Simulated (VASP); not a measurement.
# TiRe (Pm-3m) in VASP: relaxation of cell and atoms with PBEsol

Aim: the relaxation of cell and atoms of TiRe with PBEsol.

Everything below comes from runs of VASP 6.6.1. Logs are shortened: lines on timing, memory, paths and dates and some standing lists are left out, and cuts for length are marked.

### 1 The cell of the first run

It takes space group Pm-3m (No. 221, cubic). The conventional cell has a = 3.083 Å, b = 3.083 Å, c = 3.083 Å, α = 90.00°, β = 90.00°, γ = 90.00°. Around Ti (site symmetry m-3m) lie 8 Re at 2.67 Å. Around Re (site symmetry m-3m) lie 8 Ti at 2.67 Å.

### 2 Relaxation of cell and atoms, PBEsol (cell and atoms relaxed tightly for response)

INCAR

```
ALGO = Normal
EDIFF = 1E-6
EDIFFG = -0.001
ENCUT = 600
GGA = PS
IBRION = 2
ISIF = 3
ISMEAR = -1
LASPH = True
LCHARG = False
LREAL = False
LWAVE = False
NELM = 100
NSW = 80
PREC = Accurate
SIGMA = 0.15
```

KPOINTS

```
k-points
0
Gamma
  14 14 14
```

POSCAR

```
TiRe
1.0
    3.0834412246      0.0000000000      0.0000000000
    0.0000000000      3.0834412246      0.0000000000
    0.0000000000      0.0000000000      3.0834412246
Ti Re
1 1
Direct
    0.5000000000      0.5000000000      0.5000000000
    0.0000000000      0.0000000000      0.0000000000
```

Potentials or basis: VASP PAW PBE potentials, release 64 (Ti_sv, Re).

Started as:

```
cat potpaw_PBE.64/Ti_sv/POTCAR potpaw_PBE.64/Re/POTCAR > POTCAR
mpirun -np 1 vasp_std > vasp.out
```

OUTCAR:

```text
EDIFF = 1E-6
   EDIFFG = -0.001
   ENCUT = 600
   GGA = PS
   IBRION = 2
   ISIF = 3
   ISMEAR = -1
   LASPH = True
   LREAL = False
   NELM = 100
   NSW = 80
   PREC = Accurate

 ion  position               nearest neighbor table
   1  0.500  0.500  0.500-   2 2.67   2 2.67   2 2.67   2 2.67   2 2.67   2 2.67   2 2.67   2 2.67

   2  0.000  0.000  0.000-   1 2.67   1 2.67   1 2.67   1 2.67   1 2.67   1 2.67   1 2.67   1 2.67

  LATTYP: Found a simple cubic cell.
 ALAT       =     3.0834412246

  Lattice vectors:

 A1 = (   3.0834412246,   0.0000000000,   0.0000000000)
 A2 = (   0.0000000000,   3.0834412246,   0.0000000000)
 A3 = (   0.0000000000,   0.0000000000,   3.0834412246)

Analysis of symmetry for initial positions (statically):
=====================================================================
 Subroutine PRICEL returns:
 Original cell was already a primitive cell.

 Routine SETGRP: Setting up the symmetry group for a
 simple cubic supercell.

 Subroutine GETGRP returns: Found 48 space group operations
 (whereof 48 operations were pure point group operations)
 out of a pool of 48 trial point group operations.

The static configuration has the point symmetry O_h .

Analysis of symmetry for dynamics (positions and initial velocities):
=====================================================================
 Subroutine PRICEL returns:
 Original cell was already a primitive cell.

 Routine SETGRP: Setting up the symmetry group for a
 simple cubic supercell.

 Subroutine GETGRP returns: Found 48 space group operations
 (whereof 48 operations were pure point group operations)
 out of a pool of 48 trial point group operations.

The dynamic configuration has the point symmetry O_h .

 Subroutine INISYM returns: Found 48 space group operations
 (whereof 48 operations are pure point group operations),
 and found     1 'primitive' translations

----------------------------------------------------------------------------------------

                                     Primitive cell

  volume of cell :      29.3162

  direct lattice vectors                    reciprocal lattice vectors
     3.083441225  0.000000000  0.000000000     0.324312976  0.000000000  0.000000000
     0.000000000  3.083441225  0.000000000     0.000000000  0.324312976  0.000000000
     0.000000000  0.000000000  3.083441225     0.000000000  0.000000000  0.324312976

  length of vectors
[... 104 lines left out ...]
  Fermi-wavevector in a.u.,A,eV,Ry     =   1.416741  2.677252 27.308989  2.007154
  Thomas-Fermi vector in A             =   2.538044
   LORBIT       =      0    0 simple, 1 ext, 2 COOP (PROOUT), +10 PAW based schemes
   GGA     = PS    functional components
   LHFCALC =     F    Hartree Fock is set to
   AEXX    =    0.0000 exact exchange contribution
   IVDW    =     0    specifies the selected vdW correction
   LEPSILON=     F    determine dielectric tensor
   LRPA    =     F    only Hartree local field effects (RPA)
 conjugate gradient relaxation of ions
 non-spin polarized calculation
  energy-cutoff  :      600.00
  volume of cell :       29.32
 maximum number of plane-waves:       996
 NGX is ok and might be reduce to    28
   NGX = 13   NGY = 13   NGZ = 13

--------------------------------------- Ionic step        1  -------------------------------------------

 number of electron      18.9999997 magnetization

 Free energy of the ion-electron system (eV)
  ---------------------------------------------------
  ext. energy  EPLUGINS =         0.00000000
  ---------------------------------------------------
  free energy    TOTEN  =       -22.57681689 eV

  energy without entropy =      -22.45976589  energy(sigma->0) =      -22.51829139

------------------------ aborting loop because EDIFF is reached ----------------------------------------

  FORCE on cell =-STRESS in cart. coord.  units (eV):
  Direction    XX          YY          ZZ          XY          YZ          ZX
  --------------------------------------------------------------------------------------
  -------------------------------------------------------------------------------------
  Total        0.0838885      0.0838885      0.0838885     -0.0000000     -0.0000000      0.0000000
  in kB        4.5846498      4.5846498      4.5846498     -0.0000000     -0.0000000      0.0000000
  external PRESSURE =       4.5846498 kB  Pullay stress =       0.0000000 kB
[... 59 lines left out ...]
--------------------------------------- Ionic step        3  -------------------------------------------

 number of electron      18.9999997 magnetization

 Free energy of the ion-electron system (eV)
  ---------------------------------------------------
  ext. energy  EPLUGINS =         0.00000000
  ---------------------------------------------------
  free energy    TOTEN  =       -22.57688538 eV

  energy without entropy =      -22.45951269  energy(sigma->0) =      -22.51819904

 E-fermi :   8.4100     XC(G=0): -13.1739

 val. band max:        8.3959529968   @ k =   0.5000   0.5000   0.2857
 cond. band min:       8.4183450229   @ k =   0.4286   0.1429   0.0000
 fundamental gap:      0.0223920261
 Fermi energy:         8.4099779054

 k-point     1 :       0.0000    0.0000    0.0000
  band No.  band energies     occupation
      1     -47.4120      2.00000
      2     -23.6809      2.00000
      3     -23.6809      2.00000
      4     -23.6809      2.00000
      5       0.5890      2.00000
      6       4.0069      2.00000
      7       4.0069      2.00000
      8       8.3322      1.25367
      9       8.3322      1.25367
     10       8.3322      1.25366
     11      11.3565      0.00000
     12      11.3565      0.00000
     13      13.3230      0.00000
[... 354 lines left out ...]
  band No.  band energies     occupation
      1     -47.3824      2.00000
      2     -23.8698      2.00000
      3     -23.7586      2.00000
      4     -23.6696      2.00000
      5       3.3819      2.00000
      6       5.0898      2.00000
      7       6.2669      2.00000
      8       7.1644      1.99951
      9       7.5953      1.99128
     10       8.1312      1.73028
     11       9.9997      0.00005
     12      10.5401      0.00000
     13      11.3801      0.00000

 [... further k-points ...]

------------------------ aborting loop because EDIFF is reached ----------------------------------------

  FORCE on cell =-STRESS in cart. coord.  units (eV):
  Direction    XX          YY          ZZ          XY          YZ          ZX
  --------------------------------------------------------------------------------------
  -------------------------------------------------------------------------------------
  Total       -0.0013205     -0.0013205     -0.0013205     -0.0000000     -0.0000000     -0.0000000
  in kB       -0.0720456     -0.0720456     -0.0720456     -0.0000000     -0.0000000     -0.0000000
  external PRESSURE =      -0.0720456 kB  Pullay stress =       0.0000000 kB
[... 17 lines left out ...]
  FREE ENERGIE OF THE ION-ELECTRON SYSTEM (eV)
  ---------------------------------------------------
  free  energy   TOTEN  =       -22.5768853823 eV

  energy  without entropy=      -22.4595126901  energy(sigma->0) =      -22.51819904

 reached required accuracy - stopping structural energy minimisation
```

CONTCAR:

```text
TiRe
   1.00000000000000
     3.0852105078331875   -0.0000000000000000    0.0000000000000000
    -0.0000000000000000    3.0852105078331875   -0.0000000000000000
     0.0000000000000000   -0.0000000000000000    3.0852105078331875
  Ti              Re
     1     1
Direct
     0.5000000000000000    0.5000000000000000    0.5000000000000000
     0.0000000000000000    0.0000000000000000    0.0000000000000000

  0.00000000E+00  0.00000000E+00  0.00000000E+00
  0.00000000E+00  0.00000000E+00  0.00000000E+00
```

Run time: 3.3 min. Hardware: 1 thread of Intel Xeon Platinum 8259CL at 2.50GHz (Skylake/Cascade Lake), shared host; peak memory 0.21 GiB.

What came out:

```yaml
Free_energy: -22.5769 eV
Relaxed_volume: 14.68 Å³/atom
Relaxed_cell: a = 3.085 Å, b = 3.085 Å, c = 3.085 Å, α = 90.00°, β = 90.00°, γ = 90.00°
Space_group_after_relaxing_to_0.05_Å: Pm-3m (No. 221)
Energy_gained_by_relaxing: 0.0 meV/atom
Ionic_steps: 3
Pressure_after_relaxing: 0.0 GPa
Band_gap_on_the_k_mesh: none (metal or under the smearing width)
```

Final structure:
```
CELL_PARAMETERS angstrom
3.08521 0.00000 0.00000
0.00000 3.08521 0.00000
0.00000 0.00000 3.08521
ATOMIC_POSITIONS crystal
Ti 0.50000 0.50000 0.50000
Re 0.00000 0.00000 0.00000
```

Levels at points of the mesh, in eV from the Fermi level:
```
           k point  band 7  band 8  band 9  band 10  band 11  band 12  band 13
(0.00, 0.00, 0.00)   -4.40   -0.08   -0.08    -0.08     2.95     2.95     4.91
(0.50, 0.00, 0.00)   -2.54   -0.29   -0.29    -0.19     1.46     1.46     1.51
(0.50, 0.50, 0.00)   -2.11   -2.11    1.68     1.68     2.52     3.02     3.15
(0.50, 0.50, 0.50)   -2.63   -0.73   -0.73    -0.73     3.16     3.16     3.85
```

Caveat: the PAW data sets were made with another functional, which shifts forces and pressure a little.
